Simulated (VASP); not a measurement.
# NaAl15HO24 (a cell with a defect) in VASP: settings compared, part 2 of 2

VASP 6.6.1. The steps go on from the part before.

## Step 3: Single point, LDA, collinear spin

The input, INCAR:

```
SYSTEM = NaAl15HO24
PREC     = Accurate       ! precision mode
ENCUT    = 520            ! plane-wave cutoff, eV
EDIFF    = 1E-6           ! SCF threshold, eV
ISMEAR   = -1             ! smearing method
SIGMA    = 0.01           ! smearing width, eV
LREAL    = Auto         
LASPH    = .True.         ! aspherical terms in the spheres
NELM     = 200            ! most SCF steps
ALGO     = Normal         ! electronic algorithm
ISIF     = 2              ! what is computed and relaxed
LWAVE    = .False.        ! write WAVECAR
LCHARG   = .False.        ! write CHGCAR
ISPIN    = 2              ! spin polarisation
MAGMOM   = 0 0 0 0 0 0 0 0 0 0 0 0 0 0 0 0.01 0 0.04 0.05 0.02 0 0.03 0.02 0.01 0.05 0.17 0.05 0.33 0.11 0.37 0.02 0.03 0.01 0.04 0.05 0.2 0.02 0.01 0.18 0.08 0 ! initial moments
LORBIT   = 11             ! projections on sites
NUPDOWN  = 2.0            ! fixed moment
NELECT   = 196.0        
NBANDS   = 128            ! bands
GGA_COMPAT= .False.
```

The input, KPOINTS:

```
Automatic mesh
0
Gamma
  1 1 1
  0.25 0.25 0.25
```

The input, POSCAR:

```
NaAl15HO24
1.0
    2.4039417622      1.3879164235      4.3742070937
   -4.8078835245      2.7758328471      8.7484141875
    0.0000000000     -5.5516656942      8.7484141875
Al Na O H
15 1 24 1
Direct
    0.6793878291      0.3355827083      0.3254571101
    0.1469360876      0.0761427263      0.0765124583
    0.3510512667      0.1771324469      0.1756035665
    0.6486074709      0.3194067031      0.8322056448
    0.8461359301      0.4246868736      0.9338074267
    0.1338438174      0.0655356653      0.5873654186
    0.3603412628      0.1670729456      0.6818560435
    0.6425788021      0.8337910645      0.3267733881
    0.8647103047      0.9248854890      0.4291103075
    0.1545888896      0.5696475322      0.0780605742
    0.3538055339      0.6827196613      0.1770912861
    0.6549552088      0.8219404753      0.8287053022
    0.8479056492      0.9254972266      0.9328164566
    0.1457588239      0.5712757089      0.5750197237
    0.3574845326      0.6758535937      0.6802953361
    0.8592483613      0.4445384368      0.4375360613
    0.4412196856      0.0326825408      0.3792057292
    0.9472226286      0.1270875050      0.2823409252
    0.0737541113      0.3747967786      0.2118816176
    0.7511482780      0.2219583102      0.0298534113
    0.3104386723      0.2587596020      0.4616224040
    0.5580171439      0.4737411170      0.1283038459
    0.4459689351      0.0257823711      0.8800481318
    0.9477573183      0.1237929204      0.7779121971
    0.0520563146      0.3719935353      0.7165035351
    0.7522296025      0.2082137443      0.5374549491
    0.2488531863      0.2756146050      0.9734628522
    0.4867594318      0.4748022576      0.6611812784
    0.4095483851      0.5320514599      0.3775691652
    0.9527785193      0.6610927609      0.2465881328
    0.0580574499      0.8816556058      0.2255116803
    0.7528874453      0.7223498111      0.0307534677
    0.2567058331      0.7762708691      0.4755901528
    0.5574145153      0.9763722758      0.1267732036
    0.4489306370      0.5287378657      0.8787389164
    0.9319786682      0.6228629616      0.7824631056
    0.0559075880      0.8690478306      0.7289788853
    0.7512812872      0.7209872938      0.5275519535
    0.2532234149      0.7822409594      0.9683460403
    0.5592315944      0.9617053739      0.6333305576
    0.4095553133      0.2081389232      0.3784662204
```

Potentials or basis: VASP PAW LDA potentials, release 64 (Al, Na_pv, O, H).

Started as:

```bash
> cat potpaw_LDA.64/Al/POTCAR potpaw_LDA.64/Na_pv/POTCAR potpaw_LDA.64/O/POTCAR potpaw_LDA.64/H/POTCAR > POTCAR
> mpirun -np 1 vasp_std > vasp.out
```

OUTCAR:

```text
SYSTEM = NaAl15HO24
   PREC = Accurate
   ENCUT = 520
   EDIFF = 1E-6
   ISMEAR = -1
   LREAL = Auto
   LASPH = .True.
   NELM = 200
   ISIF = 2
   ISPIN = 2
   LORBIT = 11
   NUPDOWN = 2.0
   NELECT = 196.0

 ion  position               nearest neighbor table
   1  0.679  0.336  0.325-  19 1.84  29 1.88  21 1.91  22 1.93  18 1.94  26 1.95  41 2.10  16 2.72
                             3 2.73  11 2.81   7 2.90   5 3.27  10 3.32
   2  0.147  0.076  0.077-  31 1.83  20 1.87  23 1.87  27 1.94  34 2.00  18 2.01   3 2.64   5 2.79
                            13 2.81   9 2.82  11 3.21   7 3.24   3 3.26
   3  0.351  0.177  0.176-  19 1.82  20 1.88  17 1.91  34 1.94  18 1.95  27 1.98   2 2.64   1 2.73
                             4 2.75   8 2.76  10 3.22   2 3.26   6 3.35
   4  0.649  0.319  0.832-  28 1.83  27 1.87  24 1.89  20 1.94  25 1.95  35 2.02   5 2.67   3 2.75
                            15 2.85   7 2.85  13 3.22   5 3.28
   5  0.846  0.425  0.934-  22 1.85  36 1.86  27 1.87  35 1.96  20 1.97  25 2.12   4 2.67  10 2.77
                             2 2.79  14 2.87  12 3.25   1 3.27   4 3.28
   6  0.134  0.066  0.587-  37 1.82  26 1.82  17 1.90  24 1.93  41 2.04  40 2.04  21 2.07   7 2.71
                            13 2.76   9 2.92  16 3.01   7 3.17  15 3.18   3 3.35
   7  0.360  0.167  0.682-  26 1.83  23 1.85  25 1.88  24 1.98  40 1.99  21 2.02   6 2.71  12 2.77
                             4 2.85   1 2.90   6 3.17   2 3.24  14 3.29
   8  0.643  0.834  0.327-  30 1.84  34 1.87  33 1.88  17 1.95  38 1.96  31 2.01   9 2.67   3 2.76
                            15 2.84  11 2.85   9 3.19  13 3.24
   9  0.865  0.925  0.429-  33 1.85  18 1.88  40 1.88  31 1.95  38 2.03  17 2.04   8 2.67   2 2.82
                            14 2.82   6 2.92   8 3.19  12 3.26
[... 552 lines left out ...]
 POSITION                                       TOTAL-FORCE (eV/Angst)
 -----------------------------------------------------------------------------------
      0.01977      0.06763      8.75483        -0.040351     -0.055768      0.061320
     -0.01286     -0.00948      1.97822         0.023079      0.000162      0.010138
     -0.00773      0.00403      4.62145         0.012583      0.001252     -0.040383
      0.02354     -2.83329     12.91193        -0.063947      0.099615     -0.055892
     -0.00778     -2.83096     15.58584        -0.031252      0.053025     -0.010721
      0.00666     -2.89318      6.29731        -0.036761     -0.024553      0.032611
[... 33 lines left out ...]
     -3.27941     -0.07034     16.40023        -0.096613      0.021635      0.011980
     -0.01616     -0.95493      6.92334         0.232384      0.235262     -0.392109
 -----------------------------------------------------------------------------------
    total drift:                                0.005033      0.006736      0.008167

  FREE ENERGIE OF THE ION-ELECTRON SYSTEM (eV)
  ---------------------------------------------------
  free  energy   TOTEN  =      -331.5102089598 eV

  energy  without entropy=     -331.5101920249  energy(sigma->0) =     -331.51020049

 total charge

# of ion       s       p       d       tot
------------------------------------------
    1        0.312   0.409   0.000   0.722
    2        0.315   0.405   0.000   0.720
    3        0.316   0.413   0.000   0.729
    4        0.313   0.407   0.000   0.720
    5        0.314   0.398   0.000   0.711
    6        0.317   0.404   0.000   0.721
[... 33 lines left out ...]
   40        1.538   3.577   0.000   5.115
   41        0.574   0.135   0.000   0.709
--------------------------------------------------
tot         42.321  98.303   0.000 140.624

 magnetization (x)

# of ion       s       p       d       tot
------------------------------------------
    1       -0.001  -0.001   0.000  -0.002
    2       -0.000   0.000   0.000   0.000
    3       -0.000   0.001   0.000   0.000
    4       -0.001  -0.002   0.000  -0.003
    5       -0.001  -0.001   0.000  -0.002
    6       -0.001  -0.001   0.000  -0.001
[... 33 lines left out ...]
   40        0.001   0.066   0.000   0.067
   41        0.000   0.000   0.000   0.000
--------------------------------------------------
tot          0.008   1.677   0.000   1.684
```

Run time: 9.6 min. Hardware: 1 thread of Intel Xeon 8259CL, shared host; peak memory 0.51 GiB.

Results:

| Item | Value |
| --- | --- |
| Free energy | -331.5102 eV |
| Largest force | 0.513 eV/Å |
| Net moment | 2.00 μB per cell |
| Site moments | Al -0.00, +0.00 (each value once); Na +0.01; O +0.00, +0.04, +0.01, +0.03, +0.02, +0.05, +0.15, +0.29, +0.10, +0.33, +0.17, +0.16, +0.07 (each value once); H +0.00 μB |
| Valence electrons inside the program's atomic spheres | Al 0.72, 0.73, 0.71, 0.70 (each value once); Na 6.15; O 5.12, 5.15, 5.14, 5.21, 5.13, 5.10, 5.08, 5.07, 5.16, 5.09 (each value once); H 0.71 |

Forces on the atoms (eV/Å):
```
Al  -0.040 -0.056  0.061
Al   0.023  0.000  0.010
Al   0.013  0.001 -0.040
Al  -0.064  0.100 -0.056
Al  -0.031  0.053 -0.011
Al  -0.037 -0.025  0.033
Al  -0.043  0.064 -0.045
Al   0.141  0.005 -0.060
Al   0.048 -0.011 -0.033
Al  -0.088 -0.062  0.121
Al  -0.079 -0.063 -0.102
Al   0.023 -0.015 -0.042
Al   0.042 -0.010 -0.002
Al   0.070 -0.013  0.084
Al   0.066 -0.019 -0.100
Na  -0.011  0.001 -0.056
O    0.034  0.029  0.058
O    0.015  0.067  0.006
O    0.027 -0.020 -0.080
O   -0.055  0.063  0.000
O   -0.062 -0.289  0.391
O   -0.038  0.025 -0.002
O    0.095 -0.004  0.014
O    0.080  0.023 -0.004
O   -0.033 -0.112  0.029
O    0.022  0.015 -0.096
O    0.057 -0.122  0.017
O   -0.129 -0.021  0.088
O    0.050  0.033 -0.047
O    0.056  0.123  0.072
O   -0.073 -0.058  0.036
O   -0.067  0.101 -0.009
O   -0.032 -0.067  0.018
O   -0.131  0.010  0.002
O    0.103 -0.025  0.022
O   -0.004  0.041  0.021
O   -0.064 -0.085  0.000
O   -0.068  0.079  0.050
O    0.049 -0.012  0.033
O   -0.097  0.022  0.012
H    0.232  0.235 -0.392
```

Caveat: the k points lie up to 1.22 Å⁻¹ apart; the cell carries a net charge on a neutralising background, which shifts energy and pressure; the total moment is fixed, so each spin has its own Fermi level.
